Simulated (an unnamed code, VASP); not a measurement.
# HfN in two plane-wave programs, part 2 of 2

Aim: how closely do two programs agree when they are given the same cell, functional and k mesh? The cell is taken from a series of runs on this material, whose earlier steps may have relaxed, scaled, displaced or heated it; both programs get it as it stands.

VASP 6.6.1 and the unnamed code.

So far: The structure; VASP: zone-centre phonons, LDA.

**3. The unnamed code: zone-centre phonons, LDA**

Level of this step: the unnamed code beside VASP: Kohn-Sham DFT, plane waves, LDA (unnamed code).

The unnamed code runs on its PAW soft_1 files.

The same cell, functional (in two slightly different forms), mesh and smearing now go to the unnamed code, which takes its cutoff from its data sets.

The input, input.yaml:

```yaml
crystal:
  lattice:
    - [0.0, 2.2281030361, 2.2787506443]
    - [2.2281030361, 0.0, 2.2787506443]
    - [2.2281030361, 2.2281030361, 0.0]
  atoms:
    - { symbol: "N", position: [0.5, 0.5, 0.5] }
    - { symbol: Hf, position: [0.0, 0.0, 0.0] }
kpoints:
  mp_grid: { grid: [16, 16, 16] }
hamiltonian:
  xc: lda
  pseudopotentials: { kind: paw, paw: { folder: soft_1 }, xc_functional: pbe }
scf:
  occupations: { method: methfessel_paxton, width: 0.2 }
output:
  eigenvalues: true
phonons:
  method: dfpt
```

The run is started by

```
> dft run input.yaml --threads 4 --pin off --max-ram 10240MiB --backend cpu --events-out ev --progress --plain --runs-dir out
```

Numbers of over 12 decimals in the logs are rounded to 6 here.

Output:

```text
zone centre: on kpoints.mp_grid the ground state, and the responses unless they are solved on pairs of k-points, stand on 621 of the mesh's 4096 k-points, reduced under 8 symmetry operations, with k and −k counted as one. Each operation leaves every solved displacement unchanged or reverses it
Engine: dft, aarch64-unknown-linux-gnu
Pseudopotentials: kind: paw
Pseudopotential: N, paw, valence charge 5, recommended cutoff 420 eV (normal), soft_1/N.paw
Pseudopotential: Hf, paw, valence charge 26, recommended cutoff 420 eV (normal), soft_1/Hf.paw
Functional definition: SPW92
  exchange = slater_x
  correlation = pw_c
Crystal: 2 atoms, lattice volume = 22.625 Å³
Basis set: ecut = 420 eV, 443 PW (Γ), exchange–correlation on 48×48×48 points (8 copies of the dense FFT grid, shifted against one another)
Bands: 20, of which v1, the nominal top of the filled ones, is band 16 counted from 1 (15 counted from 0)
Symmetry: 16 space group operations
k-points: 621 of 4096 (irreducible under 8 space group operations)
Non-local potential: N, projectors of the file, l = 0: 2, l = 1: 2, l = 2: 1
Non-local potential: Hf, projectors of the file, l = 0: 3, l = 1: 2, l = 2: 2, l = 3: 3
PAW form: soft (Blöchl's): semilocal exchange-correlation on the pseudo side does not see the compensation charge
PAW frozen core: N, regenerated for the run's functional, and the local potential with it (the file was generated under x = pbe(κ = 0.804, μ = 0.219515), c = pbe(β = 0.066725))
PAW frozen core: Hf, regenerated for the run's functional, and the local potential with it (the file was generated under x = pbe(κ = 0.804, μ = 0.219515), c = pbe(β = 0.066725))
PAW one-centre angular grid: N, 110 points (default); XC on 64 Gauss nodes
PAW one-centre angular grid: Hf, 590 points (default); XC on 64 Gauss nodes
Initial density: superposition of atomic densities (chi_scale 0.1, normalization cell, long waves kept (reshape's long-wave potential 0.00 eV rms))
Initial wavefunctions: pseudopotential atomic-orbital guess
Functional: x = slater, c = lda
SCF iter   1: F=—  HF=-15855.320461 eV  |F-HF|=—  |Δ(HF+E_count)|=         —  Δρ=4.62e-2  dr2=2.87e-1  ethr=3.10e-3  ⟨swp⟩=4.8  Hψ=52805  notcnv=0
preconditioner: auto → Kerker (q_TF=auto, 2.875 Å⁻¹)  [metal: Δε(μ)=0.023 eV  Ē_g=19.157 eV  σ=0.200 eV  W_gap=0.10  n_scr=14 (ndim 8)  ℏωp=42.0 eV  f_vac=0.000  D(μ)=0.58/eV (n_scr^D=0)]
SCF iter   2: F=—  HF=-15855.278235 eV  |F-HF|=—  |Δ(HF+E_count)|=   4.22e-2  S|Δr|=    0.00e0  Δρ=2.77e-2  dr2=7.84e-2  ethr=9.24e-4  ⟨swp⟩=1.2  Hψ=17526  notcnv=0
SCF iter   3: F=—  HF=-15855.263181 eV  |F-HF|=—  |Δ(HF+E_count)|=   1.51e-2  S|Δr|=    0.00e0  Δρ=6.88e-3  dr2=9.05e-3  ethr=2.53e-4  ⟨swp⟩=1.0  Hψ=12281  notcnv=0
SCF iter   4: F=—  HF=-15855.261104 eV  |F-HF|=—  |Δ(HF+E_count)|=   2.08e-3  S|Δr|=    0.00e0  Δρ=1.80e-3  dr2=5.48e-4  ethr=2.92e-5  ⟨swp⟩=3.0  Hψ=26052  notcnv=0
SCF iter   5: F=—  HF=-15855.261007 eV  |F-HF|=—  |Δ(HF+E_count)|=   9.72e-5  S|Δr|=    0.00e0  Δρ=8.83e-4  dr2=1.09e-4  ethr=1.77e-6  ⟨swp⟩=3.1  Hψ=27224  notcnv=0
SCF iter   6: F=—  HF=-15855.260925 eV  |F-HF|=—  |Δ(HF+E_count)|=   8.21e-5  S|Δr|=    0.00e0  Δρ=3.45e-4  dr2=1.79e-5  ethr=3.53e-7  ⟨swp⟩=2.0  Hψ=21028  notcnv=0
SCF iter   7: F=—  HF=-15855.260908 eV  |F-HF|=—  |Δ(HF+E_count)|=   1.67e-5  S|Δr|=    0.00e0  Δρ=8.31e-5  dr2=1.07e-6  ethr=5.77e-8  ⟨swp⟩=2.4  Hψ=22020  notcnv=0
SCF iter   8: F=—  HF=-15855.260908 eV  |F-HF|=—  |Δ(HF+E_count)|=   3.54e-7  S|Δr|=    0.00e0  Δρ=1.78e-5  dr2=6.85e-8  ethr=3.46e-9  ⟨swp⟩=2.5  Hψ=19740  notcnv=0
SCF iter   9: F=—  HF=-15855.260908 eV  |F-HF|=—  |Δ(HF+E_count)|=   1.40e-8  S|Δr|=    0.00e0  Δρ=2.64e-6  dr2=1.33e-9  ethr=2.21e-10  ⟨swp⟩=2.2  Hψ=21908  notcnv=0
SCF iter  10: F=—  HF=-15855.260908 eV  |F-HF|=—  |Δ(HF+E_count)|=  4.00e-10  S|Δr|=    0.00e0  Δρ=3.44e-7  dr2=2.63e-11  ethr=4.29e-12  ⟨swp⟩=2.3  Hψ=22802  notcnv=0
SCF iter  11: F=-15855.260908 eV  HF=-15855.260908 eV  |F-HF|=0.00e0  |Δ(HF+E_count)|=    0.00e0  S|Δr|=    0.00e0  Δρ=6.93e-8  dr2=6.16e-13  ethr=1.00e-12  ⟨swp⟩=7.9  Hψ=69274  notcnv=0
SCF 1 converged in 11 iterations: F = -15855.260908 eV  dr2 = 6.16e-13
  greatest PAW one-centre occupation: 0.998 electrons in one spin orbital (limit 2), on the Hf atom at site 1 (counted from 0), in its partial waves of l = 3
DFPT response loops at Γ: preconditioner auto → Kerker (q_TF=auto, 2.875 Å⁻¹) (partly filled bands, converged f_vac=0.000); β = 1.00, the filter's whole step (`scf.mixing.beta` (0.50) is not read by the response loops under this deck's `scf.mixing.preconditioner`; to damp them name `kerker` or `kerker_dos`, under which they read `scf.mixing.beta`, and type it under 1.00, their step now; both keys bind the ground state too); Broyden in place of MSR1
SCF converged after 11 iterations
Stability not checked: this state was not tested for a lower state beside it, because cold or Methfessel-Paxton smearing, or corrected tetrahedra, fill the levels in a way that the test cannot read (fill_not_monotonic; see scf.lower_state_search)
Free energy (F): -15855.260908 eV
Harris-Foulkes:  -15855.260908 eV  (|F-HF|=0.00e0)
Internal energy: -15855.260708 eV  (E = F + TS)
E sigma→0 (E₀):  -15855.260858 eV
Entropy (-TS):   -0.000200 eV (-0.100 meV/atom)
Fermi energy:    22.221058 eV
Step filling:    the computed levels leave a gap of 0.0149 eV = 0.1 smearing widths at the electron count; against every level under it full and every level over it empty, smearing changes F+E_penalty+E_count by -0.150 meV and its σ→0 estimate by -0.100 meV
--- Per-component energies (eV) ---
  E_band       = 132.323688
  E_kinetic    = 540.554545
  E_local      = -5907.227878  (includes V_loc(G=0)·N_el)
  E_nonlocal   = 111.243732
  E_hartree    = 2905.636358
  E_xc         = -325.081394
  E_vxc        = -332.457301  (∫ρ·V_xc dr)
  E_paw        = -7574.971753  (= ΣΔE_a)
  E_vpaw       = -91.063034  (= ΣTr[D̂ρ^β])
  E_aug_tail   = 0.000964  (compensation charges beyond the density's cutoff)
  E_ewald      = -5607.952415
  E_core_change = 2.537132  (= ΣΔE_core)
  E_smearing   = -0.000200  (= −TS)
  E_closure    = 0.000000  (closes the sum)
  Σ components = -15855.260908   (vs F -15855.260908, Δ=0.00e0)
--- Band table (eV; the first three rows and the last of 621) ---
  k-point 0: bands = [... 12 lower, 19.2445, 19.3630, 19.3630, 21.6163, 21.8739, 21.8739, 23.6772, 24.3116]
  k-point 1: bands = [... 12 lower, 18.8828, 19.0455, 19.1060, 21.7769, 22.0006, 22.0079, 23.9902, 24.6385]
  k-point 2: bands = [... 12 lower, 17.9710, 18.4400, 18.5151, 22.1121, 22.2828, 22.3595, 24.7865, 25.4790]
  k-point 620: bands = [... 12 lower, 16.7029, 18.3260, 18.7056, 18.7056, 26.3275, 27.8058, 27.8058, 28.0609]
--- Phonons (Γ-DFPT): 4 representative perturbations + reference, on 621 of 4096 k-points (Σ response iterations 12) ---
  k mesh reduced under 8 symmetry operations, with k and −k counted as one. Each operation leaves every solved displacement unchanged or reverses it
  ASR residual: 2.237e-5 → 0.000e0 eV/Å²; symmetrization residual: 1.680e-6 eV/Å²
  ASR residual per site (eV/Å²): 2.17e-5 2.24e-5
  Γ frequencies (cm⁻¹): 0.00 0.00 0.00 454.62 522.81 522.81
  non-analytic LO–TO correction: not included (Born effective charges unavailable; polar crystals: no LO–TO splitting at Γ)
```

Elapsed: 43 s, on 4 threads of Arm Neoverse V1, shared host; peak memory 1.1 GiB.

**4. Differences**

Known differences besides the potentials themselves: the two LDA forms differ slightly; the data sets hold 31 valence electrons in the unnamed code (on its PAW soft_1 files) and 15 in VASP; the cutoff is 420 eV in the unnamed code and 600 eV in VASP; VASP's log shows a relativistic correction to its local exchange, the unnamed code's none. Total energies have different zeros and are not compared.

Compared:

```tsv
quantity	unnamed code	VASP	difference
optical mode 1 (cm⁻¹)	454.6	457.8	-0.70 %
optical mode 2 to 3 (cm⁻¹)	522.8	526.2	-0.64 %
```

Modes are paired by rising frequency, not by their patterns, so a pair may set unlike modes beside each other; they are those without the splitting of longitudinal modes.

**5. What came out**

| Item | Value |
| --- | --- |
| r.m.s. difference of the optical zone-centre modes, each program's sorted by frequency (zone-centre phonons, LDA) | 3.3 cm⁻¹ |
| difference in optical mode 1 (zone-centre phonons, LDA) | -0.7 % |

The r.m.s. difference of the optical zone-centre modes, each program's sorted by frequency is 3.3 cm⁻¹ (zone-centre phonons, LDA). The data sets hold unlike numbers of valence electrons (31 in the unnamed code and 15 in VASP), so part of the differences may come from the potentials. Among the rows given in per cent, the largest difference of the zone-centre phonons, LDA pair is in optical mode 1, -0.7 %. How closely two codes agree says nothing of how well the functional describes the real material.

[Lines on the potential files, build, host, timing and source positions are cut from VASP's logs without a mark.]

[Logs are printed without paths, hosts, clocks, repeated set-up lines and the standing remarks that a program may print on its own settings, such as how far it seeks lower states.]

[Hosts, paths, dates, database ids (printed as entryN), source tags and the programs' standing remarks are cut or masked in the printed files.]

[VASP runs that did not converge can be left out without a line of their own.]
